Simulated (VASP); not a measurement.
# ScPd (Pm-3m) in VASP: settings compared

ScPd is run at these levels: BLYP+D3(BJ), PBEsol; tasks: relaxation of cell and atoms.

Program: VASP 6.6.1. These are calculated values, not measurements. Logs are shortened: lines on timing, memory, paths and dates and some standing lists are left out, and cuts for length are marked.

**1. The cell of the first run**

The structure is cubic, space group Pm-3m (No. 221). Conventional cell: a = 3.283 Å, b = 3.283 Å, c = 3.283 Å, α = 90.00°, β = 90.00°, γ = 90.00°. Within 3.7 Å of Sc (site symmetry m-3m) lie 8 Pd at 2.84 Å and 6 Sc at 3.28 Å. Pd (site symmetry m-3m) has 8 Sc at 2.84 Å and 6 Pd at 3.28 Å within 3.7 Å.

**2. Relaxation of cell and atoms, BLYP+D3(BJ)**

Input file INCAR:

```
SYSTEM = ScPd
AGGAC = 1.0 ; AGGAX = 1.0
ALDAC = 0.0 ; ALDAX = 1.0
ALGO = Normal ; EDIFF = 1E-6
EDIFFG = -0.02 ; ENCUT = 600
GGA = B5 ; IBRION = 2
ISIF = 3 ; ISMEAR = -1
IVDW = 12 ; LASPH = .TRUE.
LCHARG = .FALSE. ; LREAL = .FALSE.
LWAVE = .FALSE. ; NELM = 80
NSW = 80 ; PREC = Accurate
SIGMA = 0.1 ; VDW_A1 = 0.4298
VDW_A2 = 4.2359 ; VDW_S6 = 1.0
VDW_S8 = 2.6996
```

Input file KPOINTS:

```
k-points
0
G
  7 7 7
  0 0 0
```

Input file POSCAR:

```
ScPd
1.0
    3.2830000000      0.0000000000      0.0000000000
    0.0000000000      3.2830000000      0.0000000000
    0.0000000000      0.0000000000      3.2830000000
Sc Pd
1 1
Direct
    0.5000000000      0.5000000000      0.5000000000
    0.0000000000      0.0000000000      0.0000000000
```

Potentials or basis: VASP PAW PBE potentials, release 64 (Sc_sv, Pd).

The run is started by

```console
> cat potpaw_PBE.64/Sc_sv/POTCAR potpaw_PBE.64/Pd/POTCAR > POTCAR
> mpirun -np 1 vasp_std > vasp.out
```

OUTCAR:

```text
SYSTEM = ScPd
   EDIFF = 1E-6
   EDIFFG = -0.02
   ENCUT = 600
   GGA = B5
   IBRION = 2
   ISIF = 3
   ISMEAR = -1
   IVDW = 12
   LASPH = .TRUE.
   LREAL = .FALSE.
   NELM = 80
   NSW = 80
   PREC = Accurate
 IVDW          = 12

 ion  position               nearest neighbor table
   1  0.500  0.500  0.500-   2 2.84   2 2.84   2 2.84   2 2.84   2 2.84   2 2.84   2 2.84   2 2.84

   2  0.000  0.000  0.000-   1 2.84   1 2.84   1 2.84   1 2.84   1 2.84   1 2.84   1 2.84   1 2.84

  LATTYP: Found a simple cubic cell.
 ALAT       =     3.2830000000

  Lattice vectors:

 A1 = (   3.2830000000,   0.0000000000,   0.0000000000)
 A2 = (   0.0000000000,   3.2830000000,   0.0000000000)
 A3 = (   0.0000000000,   0.0000000000,   3.2830000000)

Analysis of symmetry for initial positions (statically):
=====================================================================
 Subroutine PRICEL returns:
 Original cell was already a primitive cell.

 Routine SETGRP: Setting up the symmetry group for a
 simple cubic supercell.

 Subroutine GETGRP returns: Found 48 space group operations
 (whereof 48 operations were pure point group operations)
 out of a pool of 48 trial point group operations.

The static configuration has the point symmetry O_h .

Analysis of symmetry for dynamics (positions and initial velocities):
=====================================================================
 Subroutine PRICEL returns:
 Original cell was already a primitive cell.

 Routine SETGRP: Setting up the symmetry group for a
 simple cubic supercell.

 Subroutine GETGRP returns: Found 48 space group operations
 (whereof 48 operations were pure point group operations)
 out of a pool of 48 trial point group operations.

The dynamic configuration has the point symmetry O_h .

 Subroutine INISYM returns: Found 48 space group operations
 (whereof 48 operations are pure point group operations),
 and found     1 'primitive' translations

----------------------------------------------------------------------------------------

                                     Primitive cell

  volume of cell :      35.3845

  direct lattice vectors                    reciprocal lattice vectors
     3.283000000  0.000000000  0.000000000     0.304599452  0.000000000  0.000000000
     0.000000000  3.283000000  0.000000000     0.000000000  0.304599452  0.000000000
     0.000000000  0.000000000  3.283000000     0.000000000  0.000000000  0.304599452

  length of vectors
     3.283000000  3.283000000  3.283000000     0.304599452  0.304599452  0.304599452

  position of ions in fractional coordinates (direct lattice)
     0.500000000  0.500000000  0.500000000
     0.000000000  0.000000000  0.000000000

  ion indices of the primitive-cell ions
   primitive index   ion index
                 1           1
                 2           2

----------------------------------------------------------------------------------------

 KPOINTS: k-points

Automatic generation of k-mesh.
 Grid dimensions read from file:
 generate k-points for:    7    7    7

 Generating k-lattice:

  Cartesian coordinates                     Fractional coordinates (reciprocal lattice)
     0.043514207  0.000000000  0.000000000     0.142857143  0.000000000  0.000000000
     0.000000000  0.043514207  0.000000000     0.000000000  0.142857143  0.000000000
     0.000000000  0.000000000  0.043514207     0.000000000  0.000000000  0.142857143

  Length of vectors
     0.043514207  0.043514207  0.043514207

  Shift w.r.t. Gamma in fractional coordinates (k-lattice)
     0.000000000  0.000000000  0.000000000

 Subroutine IBZKPT returns following result:
 ===========================================

 Found     20 irreducible k-points:

 Following reciprocal coordinates:
            Coordinates               Weight
  0.000000  0.000000  0.000000      1.000000
  0.142857  0.000000  0.000000      6.000000
  0.285714  0.000000  0.000000      6.000000
  0.428571  0.000000  0.000000      6.000000
  0.142857  0.142857  0.000000     12.000000
  0.285714  0.142857  0.000000     24.000000
[... 12 lines left out ...]
  0.428571  0.428571  0.285714     24.000000
  0.428571  0.428571  0.428571      8.000000
   k-points           NKPTS =     20   k-points in BZ     NKDIM =     20   number of bands    NBANDS=     14
   number of dos      NEDOS =    301   number of ions     NIONS =      2
   total plane-waves  NPLWV =  21952
   dimension x,y,z NGX =    28 NGY =   28 NGZ =   28
   dimension x,y,z NGXF=    56 NGYF=   56 NGZF=   56
   ions per type =               1   1
   NGX,Y,Z   is equivalent  to a cutoff of  14.18, 14.18, 14.18 a.u.
   NGXF,Y,Z  is equivalent  to a cutoff of  28.36, 28.36, 28.36 a.u.
 SYSTEM =  ScPd
   PREC   = accura    normal or accurate (medium, high low for compatibility)
   ISTART =      0    job   : 0-new  1-cont  2-samecut
   ICHARG =      2    charge: 1-file 2-atom 10-const
   ISPIN  =      1    spin polarized calculation?
   LNONCOLLINEAR =      F non collinear calculations
   LSORBIT =      F    spin-orbit coupling
   LASPH  =      T    aspherical Exc in radial PAW
   ENCUT  =  600.0 eV  44.10 Ry    6.64 a.u.   6.56  6.56  6.56*2*pi/ulx,y,z
   NELM   =     80;   NELMIN=  2; NELMDL= -5     # of ELM steps
   EDIFF  = 0.1E-05   stopping-criterion for ELM
   LREAL  =      F    real-space projection
   EDIFFG = -.2E-01   stopping-criterion for IOM
   NSW    =     80    number of steps for IOM
   IBRION =      2    ionic relax: 0-MD 1-quasi-New 2-CG
   NFREE  =      1    steps in history (QN), initial steepest desc. (CG)
   ISIF   =      3    stress and relaxation
   ISYM   =      2    0-nonsym 1-usesym 2-fastsym
   POTIM  = 0.5000    time-step for ionic-motion
   TEBEG  =    0.0;   TEEND  =   0.0 temperature during run
   PSTRESS=    0.0 pullay stress
   NELECT =      21.0000    total number of electrons
   NUPDOWN=      -1.0000    fix difference up-down
   EMIN   =  10.00;   EMAX   =-10.00  energy-range for DOS
   EFERMI =   0.00;   METHOD = LEGACY
   ISMEAR =    -1;   SIGMA  =   0.10  broadening in eV -4-tet -1-fermi 0-gaus
   EFERMI_NEDOS =   21; number of points for ismear=-14 and -15
   IALGO  =     38    algorithm
   IMIX   =      4    mixing-type and parameters
     AMIX     =   0.40;   BMIX     =  1.00
     AMIX_MAG =   1.60;   BMIX_MAG =  1.00
  volume/ion in A,a.u.               =      17.69       119.39
  Fermi-wavevector in a.u.,A,eV,Ry     =   1.375763  2.599816 25.752082  1.892725
  Thomas-Fermi vector in A             =   2.501069
   LORBIT       =      0    0 simple, 1 ext, 2 COOP (PROOUT), +10 PAW based schemes
   GGA     = B5    functional components
   LHFCALC =     F    Hartree Fock is set to
   AEXX    =    0.0000 exact exchange contribution
   IVDW    =    12    specifies the selected vdW correction
   LEPSILON=     F    determine dielectric tensor
   LRPA    =     F    only Hartree local field effects (RPA)
 conjugate gradient relaxation of ions
 non-spin polarized calculation
  energy-cutoff  :      600.00
  volume of cell :       35.38
 maximum number of plane-waves:      1197
 NGX is ok and might be reduce to    28
   NGX = 13   NGY = 13   NGZ = 13

--------------------------------------- Ionic step        1  -------------------------------------------

 number of electron      21.0000004 magnetization

 Free energy of the ion-electron system (eV)
  ---------------------------------------------------
  ext. energy  EPLUGINS =         0.00000000
  ---------------------------------------------------
  free energy    TOTEN  =       -11.56827858 eV

  energy without entropy =      -11.50744085  energy(sigma->0) =      -11.53785971

------------------------ aborting loop because EDIFF is reached ----------------------------------------

 Edisp (eV)   -2.56003

 E8    (eV) :    -1.9336

  FORCE on cell =-STRESS in cart. coord.  units (eV):
  Direction    XX          YY          ZZ          XY          YZ          ZX
  --------------------------------------------------------------------------------------
  -------------------------------------------------------------------------------------
  Total      -0.76819    -0.76819    -0.76819     0.00000     0.00000    -0.00000
  in kB     -34.78307   -34.78307   -34.78307     0.00000     0.00000    -0.00000
  external pressure =      -34.78 kB  Pullay stress =        0.00 kB

 VOLUME and BASIS-vectors are now :
 -----------------------------------------------------------------------------
  energy-cutoff  :      600.00
  volume of cell :       35.38
      direct lattice vectors                 reciprocal lattice vectors
     3.283000000  0.000000000  0.000000000     0.304599452  0.000000000  0.000000000
     0.000000000  3.283000000  0.000000000     0.000000000  0.304599452  0.000000000
     0.000000000  0.000000000  3.283000000     0.000000000  0.000000000  0.304599452
[... 41 lines left out ...]
 POSITION                                       TOTAL-FORCE (eV/Angst)
 -----------------------------------------------------------------------------------
      1.61108      1.61108      1.61108         0.000000      0.000000      0.000000
      0.00000      0.00000      0.00000        -0.000000     -0.000000      0.000000
 -----------------------------------------------------------------------------------
    total drift:                                0.000000      0.000000      0.000000

  FREE ENERGIE OF THE ION-ELECTRON SYSTEM (eV)
  ---------------------------------------------------
  free  energy   TOTEN  =       -14.1298952368 eV

  energy  without entropy=      -14.0685615299  energy(sigma->0) =      -14.09922838

--------------------------------------- Ionic step        3  -------------------------------------------

 number of electron      21.0000003 magnetization

 Free energy of the ion-electron system (eV)
  ---------------------------------------------------
  ext. energy  EPLUGINS =         0.00000000
  ---------------------------------------------------
  free energy    TOTEN  =       -11.50008007 eV

  energy without entropy =      -11.43903902  energy(sigma->0) =      -11.46955954

 E-fermi :   8.2222     XC(G=0): -11.2696

 val. band max:        8.1771390991   @ k =   0.4286   0.2857   0.1429
 cond. band min:       8.3472334551   @ k =   0.4286   0.0000   0.0000
 fundamental gap:      0.1700943560
 Fermi energy:         8.2222164282

 k-point     1 :       0.0000    0.0000    0.0000
  band No.  band energies     occupation
      1     -41.4530      2.00000
      2     -20.1178      2.00000
      3     -20.1178      2.00000
      4     -20.1178      2.00000
      5       1.5257      2.00000
      6       3.4177      2.00000
      7       3.4177      2.00000
      8       5.2902      2.00000
      9       5.2902      2.00000
     10       5.2902      2.00000
     11       9.4473      0.00001
     12       9.4473      0.00001
     13      11.4736      0.00000
     14      11.4736      0.00000

 k-point     2 :       0.1429    0.0000    0.0000
  band No.  band energies     occupation
      1     -41.4486      2.00000
      2     -20.1635      2.00000
      3     -20.1152      2.00000
      4     -20.1152      2.00000
      5       1.8825      2.00000
      6       3.5332      2.00000
      7       3.6204      2.00000
      8       5.2345      2.00000
      9       5.2345      2.00000
     10       5.3431      2.00000
[... 334 lines left out ...]
 POSITION                                       TOTAL-FORCE (eV/Angst)
 -----------------------------------------------------------------------------------
      1.62553      1.62553      1.62553         0.000000      0.000000      0.000000
      0.00000      0.00000      0.00000        -0.000000     -0.000000      0.000000
 -----------------------------------------------------------------------------------
    total drift:                                0.000000      0.000000      0.000000

  FREE ENERGIE OF THE ION-ELECTRON SYSTEM (eV)
  ---------------------------------------------------
  free  energy   TOTEN  =       -14.1397738361 eV

  energy  without entropy=      -14.0787327799  energy(sigma->0) =      -14.10925331

 reached required accuracy - stopping structural energy minimisation
```

It took 57 s on 1 thread of Intel Xeon Platinum 8259CL at 2.50GHz (Skylake/Cascade Lake), shared host; peak memory 0.18 GiB.

Results:

```yaml
Free_energy: -14.1398 eV
Relaxed_volume: 17.18 Å³/atom
Relaxed_cell: a = 3.251 Å, b = 3.251 Å, c = 3.251 Å, α = 90.00°, β = 90.00°, γ = 90.00°
Space_group_after_relaxing_to_0.05_Å: Pm-3m (No. 221)
Energy_gained_by_relaxing: 5.7 meV/atom
Ionic_steps: 3
Pressure_after_relaxing: 0.0 GPa
Dispersion_energy_per_atom: -1.320 eV
```

Step by step:
```
step  energy change (eV)  largest force (eV/Å)  pressure (GPa)  volume (Å³)
   1              0.0000                0.0000           -3.48        35.38
   2             -0.0016                0.0000            3.59        33.45
   3             -0.0115                0.0000           -0.03        34.36
```

Final structure:
```
CELL_PARAMETERS angstrom
3.25106 0.00000 0.00000
0.00000 3.25106 0.00000
0.00000 0.00000 3.25106
ATOMIC_POSITIONS crystal
Sc 0.50000 0.50000 0.50000
Pd 0.00000 0.00000 0.00000
```

Caveat: the PAW data sets were made with another functional, which shifts forces and pressure a little; pairwise dispersion overbinds metals, which lowers pressure and volume.

(Continued in part 2 of 2.)
